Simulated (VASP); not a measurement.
# ScZn (Pm-3m) in VASP: notebook

Runs on ScZn. Level: PBEsol. Tasks: relaxation of cell and atoms.

Program: VASP 6.6.1. These are calculated values, not measurements. Logs are shortened: lines on timing, memory, paths and dates and some standing lists are left out, and cuts for length are marked.

## (1) The cell of the first run

It takes space group Pm-3m (No. 221, cubic). The conventional cell has a = 3.302 Å, b = 3.302 Å, c = 3.302 Å, α = 90.00°, β = 90.00°, γ = 90.00°. Sc (site symmetry m-3m) has 8 Zn at 2.86 Å and 6 Sc at 3.30 Å within 3.8 Å. Within 3.8 Å of Zn (site symmetry m-3m) lie 8 Sc at 2.86 Å and 6 Zn at 3.30 Å.

## (2) Relaxation of cell and atoms, PBEsol, target pressure 7 GPa, at which the enthalpy is minimised

Input file INCAR:

```
PREC = Accurate ; ENCUT = 600
EDIFF = 1E-6 ; ISMEAR = -1
SIGMA = 0.1 ; LREAL = False
LASPH = True ; NELM = 100
ALGO = Normal ; ISIF = 3
LWAVE = False ; LCHARG = False
GGA = PS ; IBRION = 2
NSW = 100 ; EDIFFG = -0.002
PSTRESS = 70.0
```

Input file KPOINTS:

```
Automatic mesh
0
Gamma
  14 14 14
```

Input file POSCAR:

```
ScZn
1.0
    3.3016382201      0.0000000000      0.0000000000
    0.0000000000      3.3016382201      0.0000000000
    0.0000000000      0.0000000000      3.3016382201
Sc Zn
1 1
Direct
    0.0000000000      0.0000000000      0.0000000000
    0.5000000000      0.5000000000      0.5000000000
```

Potentials or basis: VASP PAW PBE potentials, release 64 (Sc_sv, Zn).

Command:

```bash
$ cat potpaw_PBE.64/Sc_sv/POTCAR potpaw_PBE.64/Zn/POTCAR > POTCAR
$ mpirun -np 1 vasp_std > vasp.out
```

OUTCAR:

```text
PREC = Accurate
   ENCUT = 600
   EDIFF = 1E-6
   ISMEAR = -1
   LREAL = False
   LASPH = True
   NELM = 100
   ISIF = 3
   GGA = PS
   IBRION = 2
   NSW = 100
   EDIFFG = -0.002
   PSTRESS = 70.0

 ion  position               nearest neighbor table
   1  0.000  0.000  0.000-   2 2.86   2 2.86   2 2.86   2 2.86   2 2.86   2 2.86   2 2.86   2 2.86

   2  0.500  0.500  0.500-   1 2.86   1 2.86   1 2.86   1 2.86   1 2.86   1 2.86   1 2.86   1 2.86

  LATTYP: Found a simple cubic cell.
 ALAT       =     3.3016382201

  Lattice vectors:

 A1 = (   3.3016382201,   0.0000000000,   0.0000000000)
 A2 = (   0.0000000000,   3.3016382201,   0.0000000000)
 A3 = (   0.0000000000,   0.0000000000,   3.3016382201)

Analysis of symmetry for initial positions (statically):
=====================================================================
 Subroutine PRICEL returns:
 Original cell was already a primitive cell.

 Routine SETGRP: Setting up the symmetry group for a
 simple cubic supercell.

 Subroutine GETGRP returns: Found 48 space group operations
 (whereof 48 operations were pure point group operations)
 out of a pool of 48 trial point group operations.

The static configuration has the point symmetry O_h .

Analysis of symmetry for dynamics (positions and initial velocities):
=====================================================================
 Subroutine PRICEL returns:
 Original cell was already a primitive cell.

 Routine SETGRP: Setting up the symmetry group for a
 simple cubic supercell.

 Subroutine GETGRP returns: Found 48 space group operations
 (whereof 48 operations were pure point group operations)
 out of a pool of 48 trial point group operations.

The dynamic configuration has the point symmetry O_h .

 Subroutine INISYM returns: Found 48 space group operations
 (whereof 48 operations are pure point group operations),
 and found     1 'primitive' translations

----------------------------------------------------------------------------------------

                                     Primitive cell

  volume of cell :      35.9905

  direct lattice vectors                    reciprocal lattice vectors
     3.301638220  0.000000000  0.000000000     0.302879944  0.000000000  0.000000000
     0.000000000  3.301638220  0.000000000     0.000000000  0.302879944  0.000000000
     0.000000000  0.000000000  3.301638220     0.000000000  0.000000000  0.302879944

  length of vectors
     3.301638220  3.301638220  3.301638220     0.302879944  0.302879944  0.302879944

  position of ions in fractional coordinates (direct lattice)
     0.000000000  0.000000000  0.000000000
     0.500000000  0.500000000  0.500000000

  ion indices of the primitive-cell ions
   primitive index   ion index
                 1           1
                 2           2

----------------------------------------------------------------------------------------

 KPOINTS: Automatic mesh

Automatic generation of k-mesh.
 Grid dimensions read from file:
 generate k-points for:   14   14   14

 Generating k-lattice:

  Cartesian coordinates                     Fractional coordinates (reciprocal lattice)
     0.021634282  0.000000000  0.000000000     0.071428571  0.000000000  0.000000000
     0.000000000  0.021634282  0.000000000     0.000000000  0.071428571  0.000000000
     0.000000000  0.000000000  0.021634282     0.000000000  0.000000000  0.071428571

  Length of vectors
     0.021634282  0.021634282  0.021634282

  Shift w.r.t. Gamma in fractional coordinates (k-lattice)
     0.000000000  0.000000000  0.000000000

 Subroutine IBZKPT returns following result:
 ===========================================

 Found    120 irreducible k-points:

 Following reciprocal coordinates:
            Coordinates               Weight
  0.000000  0.000000  0.000000      1.000000
  0.071429  0.000000  0.000000      6.000000
  0.142857  0.000000  0.000000      6.000000
  0.214286  0.000000  0.000000      6.000000
  0.285714  0.000000  0.000000      6.000000
  0.357143  0.000000  0.000000      6.000000
[... 16 lines left out ...]
  0.285714  0.214286  0.000000     24.000000
  0.357143  0.214286  0.000000     24.000000
 [... further k-points ...]
   k-points           NKPTS =    120   k-points in BZ     NKDIM =    120   number of bands    NBANDS=     15
   number of dos      NEDOS =    301   number of ions     NIONS =      2
   total plane-waves  NPLWV =  21952
   dimension x,y,z NGX =    28 NGY =   28 NGZ =   28
   dimension x,y,z NGXF=    56 NGYF=   56 NGZF=   56
   ions per type =               1   1
   NGX,Y,Z   is equivalent  to a cutoff of  14.10, 14.10, 14.10 a.u.
   NGXF,Y,Z  is equivalent  to a cutoff of  28.20, 28.20, 28.20 a.u.
 SYSTEM =  unknown system
   PREC   = accura    normal or accurate (medium, high low for compatibility)
   ISTART =      0    job   : 0-new  1-cont  2-samecut
   ICHARG =      2    charge: 1-file 2-atom 10-const
   ISPIN  =      1    spin polarized calculation?
[... 11 lines left out ...]
   ISIF   =      3    stress and relaxation
   ISYM   =      2    0-nonsym 1-usesym 2-fastsym
   POTIM  = 0.5000    time-step for ionic-motion
   TEBEG  =    0.0;   TEEND  =   0.0 temperature during run
   PSTRESS=   70.0 pullay stress
   NELECT =      23.0000    total number of electrons
   NUPDOWN=      -1.0000    fix difference up-down
   EMIN   =  10.00;   EMAX   =-10.00  energy-range for DOS
   EFERMI =   0.00;   METHOD = LEGACY
   ISMEAR =    -1;   SIGMA  =   0.10  broadening in eV -4-tet -1-fermi 0-gaus
   EFERMI_NEDOS =   21; number of points for ismear=-14 and -15
   IALGO  =     38    algorithm
   IMIX   =      4    mixing-type and parameters
     AMIX     =   0.40;   BMIX     =  1.00
     AMIX_MAG =   1.60;   BMIX_MAG =  1.00
  volume/ion in A,a.u.               =      18.00       121.44
  Fermi-wavevector in a.u.,A,eV,Ry     =   1.410115  2.664732 27.054167  1.988425
  Thomas-Fermi vector in A             =   2.532102
   LORBIT       =      0    0 simple, 1 ext, 2 COOP (PROOUT), +10 PAW based schemes
   GGA     = PS    functional components
   LHFCALC =     F    Hartree Fock is set to
   AEXX    =    0.0000 exact exchange contribution
   IVDW    =     0    specifies the selected vdW correction
   LEPSILON=     F    determine dielectric tensor
   LRPA    =     F    only Hartree local field effects (RPA)
 conjugate gradient relaxation of ions
 non-spin polarized calculation
  energy-cutoff  :      600.00
  volume of cell :       35.99
 maximum number of plane-waves:      1225
 NGX is ok and might be reduce to    28
   NGX = 13   NGY = 13   NGZ = 13

--------------------------------------- Ionic step        1  -------------------------------------------

 number of electron      23.0000013 magnetization

 Free energy of the ion-electron system (eV)
  ---------------------------------------------------
  ext. energy  EPLUGINS =         0.00000000
  ---------------------------------------------------
  free energy    TOTEN  =        -8.99270991 eV

  energy without entropy =       -8.93324961  energy(sigma->0) =       -8.96297976

------------------------ aborting loop because EDIFF is reached ----------------------------------------

  FORCE on cell =-STRESS in cart. coord.  units (eV):
  Direction    XX          YY          ZZ          XY          YZ          ZX
  --------------------------------------------------------------------------------------
  -------------------------------------------------------------------------------------
  Total        0.0336855      0.0336855      0.0336855     -0.0000000     -0.0000000      0.0000000
  in kB        1.4995657      1.4995657      1.4995657     -0.0000000     -0.0000000      0.0000000
  external PRESSURE =     -68.5004343 kB  Pullay stress =      70.0000000 kB
[... 137 lines left out ...]
  enthalpy is  TOTEN    =        -7.4748368746 eV   P V=        1.4647475253

--------------------------------------- Ionic step        5  -------------------------------------------

 number of electron      22.9999997 magnetization

 Free energy of the ion-electron system (eV)
  ---------------------------------------------------
  ext. energy  EPLUGINS =         0.00000000
  ---------------------------------------------------
  free energy    TOTEN  =        -8.94167992 eV

  energy without entropy =       -8.88257854  energy(sigma->0) =       -8.91212923

 E-fermi :   4.2279     XC(G=0): -11.4742

 val. band max:        4.2233611922   @ k =   0.1429   0.1429   0.0000
 cond. band min:       4.2415170168   @ k =   0.1429   0.1429   0.0714
 fundamental gap:      0.0181558246
 Fermi energy:         4.2279246999

 k-point     1 :       0.0000    0.0000    0.0000
  band No.  band energies     occupation
      1     -44.8722      2.00000
      2     -23.5004      2.00000
      3     -23.5004      2.00000
      4     -23.5004      2.00000
      5      -3.8482      2.00000
      6      -3.1622      2.00000
      7      -3.1622      2.00000
      8      -2.7746      2.00000
      9      -2.7746      2.00000
     10      -2.7746      2.00000
     11       4.3134      0.59688
     12       4.3134      0.59688
     13       7.5837      0.00000
     14       7.5837      0.00000
     15       7.5837      0.00000
[... 397 lines left out ...]
 k-point    24 :       0.3571    0.2143    0.0000
  band No.  band energies     occupation
      1     -44.8416      2.00000
      2     -23.7085      2.00000
      3     -23.5828      2.00000
      4     -23.4720      2.00000
      5      -3.0518      2.00000
      6      -2.9800      2.00000
      7      -2.8654      2.00000
      8      -2.8382      2.00000
      9      -2.8042      2.00000
     10      -1.1697      2.00000
     11       2.5896      2.00000
     12       4.4888      0.13717
     13       5.3730      0.00002
     14       6.1245      0.00000
     15       7.1498      0.00000

 [... further k-points ...]

------------------------ aborting loop because EDIFF is reached ----------------------------------------

  FORCE on cell =-STRESS in cart. coord.  units (eV):
  Direction    XX          YY          ZZ          XY          YZ          ZX
  --------------------------------------------------------------------------------------
  -------------------------------------------------------------------------------------
  Total        1.4635743      1.4635743      1.4635743      0.0000000      0.0000000     -0.0000000
  in kB       69.8445739     69.8445739     69.8445739      0.0000000      0.0000000     -0.0000000
  external PRESSURE =      -0.1554261 kB  Pullay stress =      70.0000000 kB
[... 17 lines left out ...]
  FREE ENERGIE OF THE ION-ELECTRON SYSTEM (eV)
  ---------------------------------------------------
  free  energy   TOTEN  =        -8.9416799236 eV

  energy  without entropy=       -8.8825785359  energy(sigma->0) =       -8.91212923

  enthalpy is  TOTEN    =        -7.4748487144 eV   P V=        1.4668312092

 reached required accuracy - stopping structural energy minimisation
```

It took 2.7 min on 1 thread of Intel Xeon Platinum 8488C (Sapphire Rapids), shared host; peak memory 0.23 GiB.

Results:

```yaml
Free_energy: -8.9417 eV
Relaxed_volume: 16.79 Å³/atom
Relaxed_cell: a = 3.226 Å, b = 3.226 Å, c = 3.226 Å, α = 90.00°, β = 90.00°, γ = 90.00°
Space_group_after_relaxing_to_0.1_Å: Pm-3m (No. 221)
Energy_change_on_relaxing_the_run_minimises_the_enthalpy: +25.5 meV/atom
Ionic_steps: 5
Pressure_after_relaxing: 7.0 GPa
Band_gap_on_the_k_mesh: zero (an odd number of electrons rules out a gap without spin polarisation)
```

The path:
```tsv
step	energy change (eV)	largest force (eV/Å)	pressure (GPa)	volume (Å³)
1	0.0000	0.0000	0.15	35.99
2	0.1369	0.0000	12.29	32.13
3	0.0511	0.0000	6.93	33.57
4	0.0531	0.0000	7.10	33.53
5	0.0510	0.0000	6.98	33.57
```

Final structure:
```
CELL_PARAMETERS angstrom
3.22600 0.00000 0.00000
0.00000 3.22600 0.00000
0.00000 0.00000 3.22600
ATOMIC_POSITIONS crystal
Sc 0.00000 0.00000 0.00000
Zn 0.50000 0.50000 0.50000
```

Caveat: the cell is relaxed towards a set pressure, so the run minimises the enthalpy, not the energy; the PAW data sets were made with another functional, which shifts forces and pressure a little.

## (3) Relaxation of cell and atoms, PBEsol, target pressure 10 GPa, at which the enthalpy is minimised

Input file INCAR:

```
PREC = Accurate
ENCUT = 600
EDIFF = 1E-7
ISMEAR = -1
SIGMA = 0.1
LREAL = False
LASPH = True
NELM = 80
ALGO = Normal
ISIF = 3
LWAVE = False
LCHARG = False
GGA = PS
IBRION = 2
NSW = 100
EDIFFG = -0.002
PSTRESS = 100.0
```

Input file KPOINTS:

```
regular mesh
0
Gamma
  14 14 14
```

POSCAR is that of step 2.

Potentials or basis: VASP PAW PBE potentials, release 64 (Sc_sv, Zn).

Command:

```bash
$ cat potpaw_PBE.64/Sc_sv/POTCAR potpaw_PBE.64/Zn/POTCAR > POTCAR
$ mpirun -np 1 vasp_std > vasp.out
```

Run time: 4.4 min. Hardware: 1 thread of Intel Xeon Platinum 8488C (Sapphire Rapids), shared host; peak memory 0.23 GiB.

The run converged. Its results:

```
Free energy                                                : -8.8961 eV
Relaxed volume                                             : 16.35 Å³/atom
Relaxed cell                                               : a = 3.198 Å, b = 3.198 Å, c = 3.198 Å, α = 90.00°, β = 90.00°, γ = 90.00°
Space group after relaxing (to 0.1 Å)                      : Pm-3m (No. 221)
Energy change on relaxing (the run minimises the enthalpy) : +48.3 meV/atom
Ionic steps                                                : 6
Pressure after relaxing                                    : 10.0 GPa
Band gap on the k mesh                                     : zero (an odd number of electrons rules out a gap without spin polarisation)
```

Step by step:
```tsv
step	energy change (eV)	largest force (eV/Å)	pressure (GPa)	volume (Å³)
1	0.0000	0.0000	0.23	35.99
2	0.2897	0.0000	19.44	30.57
3	0.0953	0.0000	9.94	32.73
4	0.0993	0.0000	10.22	32.67
5	0.0931	0.0000	9.81	32.77
6	0.0966	0.0000	9.99	32.71
```

Final structure:
```yaml
crystal:
  lattice:
    - [3.19810, 0.00000, 0.00000]
    - [0.00000, 3.19810, 0.00000]
    - [0.00000, 0.00000, 3.19810]
  atoms:
    - { symbol: Sc, position: [0.00000, 0.00000, 0.00000] }
    - { symbol: Zn, position: [0.50000, 0.50000, 0.50000] }
```

Levels at points of the mesh, in eV from the Fermi level:
```tsv
k point	band 8	band 9	band 10	band 11	band 12	band 13	band 14	band 15
(0.00, 0.00, 0.00)	-7.05	-7.05	-7.05	0.08	0.08	3.46	3.46	3.46
(0.50, 0.00, 0.00)	-7.12	-7.00	-4.47	-3.90	0.35	1.37	1.37	3.48
(0.50, 0.50, 0.00)	-7.21	-6.82	-3.77	-0.53	-0.53	0.39	2.49	2.49
(0.50, 0.50, 0.50)	-6.81	-6.81	-2.01	-2.01	-2.01	1.35	4.40	4.40
```

Caveat: the cell is relaxed towards a set pressure, so the run minimises the enthalpy, not the energy; the PAW data sets were made with another functional, which shifts forces and pressure a little.

## (4) Relaxation of cell and atoms, PBEsol, target pressure 15 GPa, at which the enthalpy is minimised

Input file INCAR:

```
ALGO = Normal ; EDIFF = 1E-6
EDIFFG = -0.002 ; ENCUT = 600
GGA = PS ; IBRION = 2
ISIF = 3 ; ISMEAR = -1
LASPH = T ; LCHARG = F
LREAL = F ; LWAVE = F
NELM = 100 ; NSW = 100
PREC = Accurate ; PSTRESS = 150.0
SIGMA = 0.1
```

Input file KPOINTS:

```
k-points
0
Gamma
  14 14 14
```

POSCAR is that of step 3.

Command:

```bash
$ cat potpaw_PBE.64/Sc_sv/POTCAR potpaw_PBE.64/Zn/POTCAR > POTCAR
$ mpirun -np 1 vasp_std > vasp.out
```

It took 3.3 min on 1 thread of Intel Xeon Platinum 8488C (Sapphire Rapids), shared host; peak memory 0.24 GiB.

Results (log left out):

```yaml
Free_energy: -8.8011 eV
Relaxed_volume: 15.74 Å³/atom
Relaxed_cell: a = 3.158 Å, b = 3.158 Å, c = 3.158 Å, α = 90.00°, β = 90.00°, γ = 90.00°
Space_group_after_relaxing_to_0.1_Å: Pm-3m (No. 221)
Energy_change_on_relaxing_the_run_minimises_the_enthalpy: +95.8 meV/atom
Ionic_steps: 4
Pressure_after_relaxing: 15.0 GPa
Band_gap_on_the_k_mesh: zero (an odd number of electrons rules out a gap without spin polarisation)
```

The path:
| step | energy change (eV) | largest force (eV/Å) | pressure (GPa) | volume (Å³) |
| --- | --- | --- | --- | --- |
| 1 | 0.0000 | 0.0000 | 0.15 | 35.99 |
| 2 | 0.7271 | 0.0000 | 35.89 | 27.98 |
| 3 | 0.1838 | 0.0000 | 14.69 | 31.57 |
| 4 | 0.1916 | 0.0000 | 15.00 | 31.49 |

Final structure:
```
CELL_PARAMETERS angstrom
3.15774 0.00000 0.00000
0.00000 3.15774 0.00000
0.00000 0.00000 3.15774
ATOMIC_POSITIONS crystal
Sc 0.00000 0.00000 0.00000
Zn 0.50000 0.50000 0.50000
```

Levels at points of the mesh, in eV from the Fermi level:
| k point | band 10 | band 11 | band 12 | band 13 | band 14 | band 15 |
| --- | --- | --- | --- | --- | --- | --- |
| (0.00, 0.00, 0.00) | -7.11 | 0.07 | 0.07 | 3.61 | 3.61 | 3.61 |
| (0.50, 0.00, 0.00) | -4.48 | -3.98 | 0.34 | 1.41 | 1.41 | 3.62 |
| (0.50, 0.50, 0.00) | -3.84 | -0.50 | -0.50 | 0.43 | 2.59 | 2.59 |
| (0.50, 0.50, 0.50) | -2.12 | -2.12 | -2.12 | 1.52 | 4.60 | 4.60 |

Caveat: the cell is relaxed towards a set pressure, so the run minimises the enthalpy, not the energy; the PAW data sets were made with another functional, which shifts forces and pressure a little.

## (5) Relaxation of cell and atoms, PBEsol

This run uses another cell than the first one, of 18.80 Å³/atom.

Input file INCAR:

```
SYSTEM = ScZn
PREC = Accurate
ENCUT = 600
EDIFF = 1E-6
ISMEAR = -1
SIGMA = 0.1
LREAL = .False.
LASPH = .True.
NELM = 100
ALGO = Normal
ISIF = 3
LWAVE = .False.
LCHARG = .False.
GGA = PS
IBRION = 2
NSW = 100
EDIFFG = -0.002
```

Input file KPOINTS:

```
regular mesh
0
Gamma
  14 14 14
  0 0 0
```

Input file POSCAR:

```
ScZn
1.0
    3.3500000000      0.0000000000      0.0000000000
    0.0000000000      3.3500000000      0.0000000000
    0.0000000000      0.0000000000      3.3500000000
Sc Zn
1 1
Direct
    0.0000000000      0.0000000000      0.0000000000
    0.5000000000      0.5000000000      0.5000000000
```

Command:

```bash
$ cat potpaw_PBE.64/Sc_sv/POTCAR potpaw_PBE.64/Zn/POTCAR > POTCAR
$ mpirun -np 1 vasp_std > vasp.out
```

Run time: 3.1 min. Hardware: 1 thread of Intel Xeon Platinum 8488C (Sapphire Rapids), shared host; peak memory 0.24 GiB.

Results (log left out):

```yaml
Free_energy: -8.9932 eV
Relaxed_volume: 18.04 Å³/atom
Relaxed_cell: a = 3.304 Å, b = 3.304 Å, c = 3.304 Å, α = 90.00°, β = 90.00°, γ = 90.00°
Space_group_after_relaxing_to_0.1_Å: Pm-3m (No. 221)
Energy_gained_by_relaxing: 7.7 meV/atom
Ionic_steps: 5
Pressure_after_relaxing: 0.0 GPa
Band_gap_on_the_k_mesh: zero (an odd number of electrons rules out a gap without spin polarisation)
```

The path:
```
step  energy change (eV)  largest force (eV/Å)  pressure (GPa)  volume (Å³)
   1              0.0000                0.0000           -3.19        37.60
   2             -0.0137                0.0000            1.19        35.60
   3             -0.0154                0.0000           -0.12        36.09
   4             -0.0154                0.0000            0.07        36.04
   5             -0.0154                0.0000            0.01        36.08
```

Final structure:
```
Sc Zn
1.0
     3.30437    0.00000    0.00000
     0.00000    3.30437    0.00000
     0.00000    0.00000    3.30437
Sc Zn
1 1
Direct
  0.00000 0.00000 0.00000
  0.50000 0.50000 0.50000
```

Levels at points of the mesh, in eV from the Fermi level:
```csv
k point,band 9,band 10,band 11,band 12,band 13,band 14,band 15
"(0.00, 0.00, 0.00)",-6.90,-6.90,0.10,0.10,3.08,3.08,3.08
"(0.50, 0.00, 0.00)",-6.86,-4.44,-3.69,0.38,1.27,1.27,3.11
"(0.50, 0.50, 0.00)",-6.71,-3.61,-0.58,-0.58,0.29,2.23,2.23
"(0.50, 0.50, 0.50)",-6.70,-1.76,-1.76,-1.76,0.92,3.91,3.91
```

Caveat: the PAW data sets were made with another functional, which shifts forces and pressure a little.

## (6) Overview

```csv
cell,gap on the mesh (eV),pressure (GPa)
"relaxed to 7 GPa from a = 3.302 Å, 2 atoms",none,7.0
"relaxed to 10 GPa from a = 3.302 Å, 2 atoms",none,10.0
"relaxed to 15 GPa from a = 3.302 Å, 2 atoms",none,15.0
"relaxed from a = 3.350 Å, 2 atoms",none,0.0
```

Alike in all rows: task relaxation of cell and atoms; level PBEsol; potentials or basis VASP PAW PBE potentials, release 64 (Sc_sv, Zn); no spin polarisation; k mesh 14 × 14 × 14; cutoff (eV) 600; smearing fermi-dirac 0.1 eV.

Caveats: the PAW data sets were made with another functional, which shifts forces and pressure a little; the cell is relaxed towards a set pressure, so the run minimises the enthalpy, not the energy (at least some runs).

Total energies depend on the potentials used, so only differences within one code and one set of settings carry meaning.
